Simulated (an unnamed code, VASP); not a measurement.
# HfS2 in two plane-wave programs

Aim: how closely do two programs agree when they are given the same cell, functional and k mesh? The cell is taken from a series of runs on this material, whose earlier steps may have relaxed, scaled, displaced or heated it; both programs get it as it stands. Other levels of theory on this material are compared in a session of their own.

Main program and level: unnamed code; plane waves, with VASP 6.6.1 beside it; LDA.

## 1. The starting structure

The structure is trigonal, space group P-3m1 (No. 164). The conventional cell has a = 3.560 Å, b = 3.560 Å, c = 5.682 Å, α = 90.00°, β = 90.00°, γ = 120.00°. Nearest to Hf lie 6 S at 2.51 Å. S has 3 Hf at 2.51 Å nearest. Farther neighbours and most contacts between anions are not listed.

Structure file:

```xyz
3
Lattice="3.5597 0.0000 0.0000 -1.7799 3.0828 0.0000 0.0000 0.0000 5.6823" Properties=species:S:1:pos:R:3 pbc="T T T"
Hf    0.0000    0.0000    0.0000
S     1.7799    1.0276    4.2360
S     0.0000    2.0552    1.4463
```

## 2. VASP: relaxation of cell and atoms, LDA

The relaxed volume is the usual yardstick between codes: in a stiff, nearly cubic crystal its relative difference is about their pressure difference at one cell divided by the bulk modulus.

Lines of VASP's logs that name or quote its potential files are left out.

Input file INCAR:

```
SYSTEM = HfS2
PREC = Accurate
ENCUT = 500
EDIFF = 1E-07
NELM = 120
ISMEAR = 0
SIGMA = 0.02
LREAL = .FALSE.
ALGO = Normal
GGA = PW92
NBANDS = 17
LASPH = .TRUE.
LORBIT = 11
LWAVE = .FALSE.
LCHARG = .FALSE.
ISIF = 3
IBRION = 2
NSW = 80
EDIFFG = -0.005
GGA_COMPAT = .FALSE.
NELMIN = 4
EFERMI = MIDGAP
KPAR = 2
```

Input file POSCAR:

```
HfS2
1.0
    3.5597090000      0.0000000000      0.0000000000
   -1.7798550000      3.0827990000      0.0000000000
    0.0000000000      0.0000000000      5.6822950000
Hf S
1 2
Direct
    0.0000000000      0.0000000000      0.0000000000
    0.6666666667      0.3333333333      0.7454739678
    0.3333333333      0.6666666667      0.2545260322
```

Input file KPOINTS:

```
Automatic mesh
0
Gamma
6 6 4
0 0 0
```

Potentials, in the order of the species: Hf_pv and S (LDA family, release 64).

Started as:

```
$ mpirun -np 2 vasp_std
```

Numbers of over 12 decimals in the logs are rounded to 6 here.

Log:

```text
[banner, memory and clock lines left out]
running    2 mpi-ranks, on    1 nodes
 distrk:  each k-point on    1 cores,    2 groups
 distr:  one band on    1 cores,    1 groups

 POSCAR found type information on POSCAR HfS
 POSCAR found :  2 types and       3 ions
|                                                                             |
|               ----> ADVICE to this user running VASP <----                  |
|                                                                             |
|     You enforced a specific xc type in the INCAR file but a different       |
|     [... a line on the potential file left out ...]
|     I HOPE YOU KNOW WHAT YOU ARE DOING!                                     |
|                                                                             |

 LDA part: xc-table for (Slater(with rela. corr.)+PW92), standard interpolation
 POSCAR, INCAR and KPOINTS ok, starting setup
 FFT: planning ... GRIDC
 FFT: planning ... GRID_SOFT
 FFT: planning ... GRID
 WAVECAR not read
 entering main loop
       N       E                     dE             d eps       ncg     rms          rms(c)
DAV:   1     0.847878160475E+02    0.84788E+02   -0.10830E+04   816   0.112E+03
DAV:   2    -0.218652274829E+02   -0.10665E+03   -0.10382E+03  1111   0.236E+02
DAV:   3    -0.265001034428E+02   -0.46349E+01   -0.46235E+01  1069   0.435E+01
DAV:   4    -0.265504319020E+02   -0.50328E-01   -0.50303E-01  1109   0.527E+00
DAV:   5    -0.265514068769E+02   -0.97497E-03   -0.97453E-03  1091   0.681E-01    0.545E+01
DAV:   6    -0.249893505024E+02    0.15621E+01   -0.44441E+00   940   0.101E+01    0.394E+01
DAV:   7    -0.249123142587E+02    0.77036E-01   -0.15376E+00  1085   0.715E+00    0.313E+00
DAV:   8    -0.248599606015E+02    0.52354E-01   -0.21558E-01   992   0.277E+00    0.189E+00
DAV:   9    -0.248559479652E+02    0.40126E-02   -0.33580E-02  1076   0.106E+00    0.641E-01
DAV:  10    -0.248561110705E+02   -0.16311E-03   -0.30314E-03   965   0.306E-01    0.278E-01
DAV:  11    -0.248561506329E+02   -0.39562E-04   -0.23515E-04  1086   0.971E-02    0.387E-01
DAV:  12    -0.248561081854E+02    0.42447E-04   -0.14536E-04   990   0.685E-02    0.285E-02
DAV:  13    -0.248561090039E+02   -0.81846E-06   -0.10312E-05  1032   0.199E-02    0.569E-03
DAV:  14    -0.248561090120E+02   -0.81207E-08   -0.17953E-07   903   0.301E-03
   1 F= -.24856109E+02 E0= -.24856109E+02  d E =-.248561E+02
[...]
2 F= -.24855574E+02 E0= -.24855574E+02  d E =0.534895E-03
[...]
3 F= -.24856646E+02 E0= -.24856646E+02  d E =-.536958E-03
[...]
4 F= -.24856695E+02 E0= -.24856695E+02  d E =-.493250E-04
 trial-energy change:   -0.000049  1 .order   -0.000050   -0.000073   -0.000027
 step:   1.4459(harm=  1.3975)  dis= 0.00094  next Energy=   -24.856704 (dE=-0.578E-04)
 bond charge predicted
       N       E                     dE             d eps       ncg     rms          rms(c)
DAV:   1    -0.248567383118E+02   -0.42947E-04   -0.17322E-03   819   0.274E-01    0.683E-02
DAV:   2    -0.248567089154E+02    0.29396E-04   -0.11793E-04  1064   0.593E-02    0.194E-02
DAV:   3    -0.248567049828E+02    0.39325E-05   -0.99495E-06   985   0.196E-02    0.127E-02
DAV:   4    -0.248567031240E+02    0.18588E-05   -0.27150E-06  1072   0.109E-02    0.749E-03
DAV:   5    -0.248567029548E+02    0.16920E-06   -0.22333E-07   842   0.315E-03    0.523E-03
DAV:   6    -0.248567029289E+02    0.25950E-07   -0.64773E-08   437   0.173E-03
   5 F= -.24856703E+02 E0= -.24856703E+02  d E =-.569592E-04
 curvature:  -0.71 expect dE=-0.514E-06 dE for cont linesearch -0.819E-07
 trial: gam= 0.00000 g(F)=  0.277E-06 g(S)=  0.445E-06 ort =-0.312E-05 (trialstep = 0.995E+00)
 search vector abs. value=  0.722E-06
 reached required accuracy - stopping structural energy minimisation
```

Hardware: 2 MPI ranks of Intel Xeon Platinum 8375C at 2.90GHz (Ice Lake), shared host.

Parts of OUTCAR (step 2):

```text
ion  position               nearest neighbor table
   1  0.000  0.000  0.000-   2 2.51   3 2.51   3 2.51   2 2.51   2 2.51   3 2.51
   2  0.667  0.333  0.745-   1 2.51   1 2.51   1 2.51
   3  0.333  0.667  0.255-   1 2.51   1 2.51   1 2.51

  LATTYP: Found a hexagonal cell.
 ALAT       =     3.5597090000
 C/A-ratio  =     1.5962807634

 Subroutine GETGRP returns: Found 12 space group operations
 (whereof 12 operations were pure point group operations)

The static configuration has the point symmetry D_3d.

 Found     24 irreducible k-points:

   k-points           NKPTS =     24   k-points in BZ     NKDIM =     24   number of bands    NBANDS=     17

   dimension x,y,z NGX =    28 NGY =   28 NGZ =   42
   dimension x,y,z NGXF=    56 NGYF=   56 NGZF=   84

   ENCUT  =  500.0 eV  36.75 Ry    6.06 a.u.   6.49  6.49 10.36*2*pi/ulx,y,z

   NELECT =      22.0000    total number of electrons

 k-points in reciprocal lattice and weights: Automatic mesh
   0.00000000  0.00000000  0.00000000       0.007
   0.16666667  0.00000000  0.00000000       0.042
   0.33333333  0.00000000  0.00000000       0.042
   0.50000000  0.00000000  0.00000000       0.021
   0.16666667  0.16666667  0.00000000       0.042
   0.33333333  0.16666667  0.00000000       0.083
   0.33333333  0.33333333  0.00000000       0.014
   0.00000000  0.00000000  0.25000000       0.014
   0.16666667  0.00000000  0.25000000       0.042
[...]
0.33333333  0.16666667  0.50000000       0.083
   0.33333333  0.33333333  0.50000000       0.014

 average (electrostatic) potential at core
       1 -38.6436       2 -87.1356       3 -87.1356

 E-fermi :   4.3703

 k-point     1 :       0.0000    0.0000    0.0000
  band No.  band energies     occupation
    ...
      7       0.9907      2.00000
      8       0.9907      2.00000
      9       3.8858      2.00000
     10       3.8858      2.00000
     11       4.0677      2.00000
     12       5.7325      0.00000
     13       5.7325      0.00000
     14       6.2930      0.00000
     15       9.2335      0.00000
     16       9.2335      0.00000
    ...

 k-point     2 :       0.1667    0.0000    0.0000
  band No.  band energies     occupation
    ...
      7       0.6850      2.00000
      8       1.1606      2.00000
      9       2.1458      2.00000
     10       3.1876      2.00000
     11       3.8618      2.00000
     12       5.5848      0.00000
     13       6.5400      0.00000
     14       6.7857      0.00000
     15       8.9664      0.00000
     16       9.3168      0.00000
    ...

 k-point     3 :       0.3333    0.0000    0.0000
  band No.  band energies     occupation
    ...
      7       0.3133      2.00000
      8       0.7742      2.00000
      9       1.3502      2.00000
     10       2.5822      2.00000
     11       2.6532      2.00000
     12       5.0700      0.00000
     13       7.4502      0.00000
     14       7.7247      0.00000
     15      10.0647      0.00000
     16      10.0740      0.00000
    ...

  Total       -0.0034248     -0.0034248      0.0020548      0.0000000      0.0000000     -0.0000000
  in kB       -0.0882636     -0.0882637      0.0529565      0.0000000      0.0000000     -0.0000000
  external PRESSURE =      -0.0411903 kB  Pullay stress =       0.0000000 kB

  energy-cutoff  :      500.00
  volume of cell :       62.17
      direct lattice vectors                 reciprocal lattice vectors
     3.558960153  0.000000000 -0.000000000     0.280980949  0.162224442 -0.000000000
    -1.779480576  3.082150479  0.000000000    -0.000000000  0.324448792 -0.000000000
    -0.000000000  0.000000000  5.667401593     0.000000000 -0.000000000  0.176447704

 POSITION                                       TOTAL-FORCE (eV/Angst)
 -----------------------------------------------------------------------------------
     -0.00000      0.00000      0.00000        -0.000000     -0.000000      0.000000
      1.77948      1.02738      4.22751        -0.000000      0.000000      0.001695
     -0.00000      2.05477      1.43989         0.000000     -0.000000     -0.001695
 -----------------------------------------------------------------------------------
    total drift:                               -0.000000     -0.000000     -0.000000

  FREE ENERGIE OF THE ION-ELECTRON SYSTEM (eV)
  ---------------------------------------------------
  free  energy   TOTEN  =       -24.8567029289 eV

  energy  without entropy=      -24.8567029289  energy(sigma->0) =      -24.85670293

 reached required accuracy - stopping structural energy minimisation

 total charge
# of ion       s       p       d       tot
------------------------------------------
    1        0.321   6.577   1.547   8.445
    2        1.342   2.426   0.000   3.768
    3        1.342   2.426   0.000   3.768
--------------------------------------------------
tot          3.005  11.429   1.547  15.981

[... 3 further parts left out ...]
```

CONTCAR:

```
HfS2
   1.00000000000000
     3.5589601526465620    0.0000000001231546   -0.0000000000000000
    -1.7794805761114423    3.0821504787399356    0.0000000000000000
    -0.0000000000000000    0.0000000000000000    5.6674015927473489
  Hf              S
     1     2
Direct
     0.0000000000000000    0.0000000000000000    0.0000000000000000
     0.6666666667000030    0.3333333332999970    0.7459342342771283
     0.3333333332999970    0.6666666667000030    0.2540657657228716
```

(Part 1 of 2 ends here.)

[Lines on the potential files, build, host, timing and source positions are cut from VASP's logs without a mark.]

[Logs are printed without paths, hosts, clocks, repeated set-up lines and the standing remarks that a program may print on its own settings, such as how far it seeks lower states.]

[Hosts, paths, dates, database ids (printed as entryN), source tags and the programs' standing remarks are cut or masked in the printed files.]

[VASP runs that did not converge can be left out without a line of their own.]
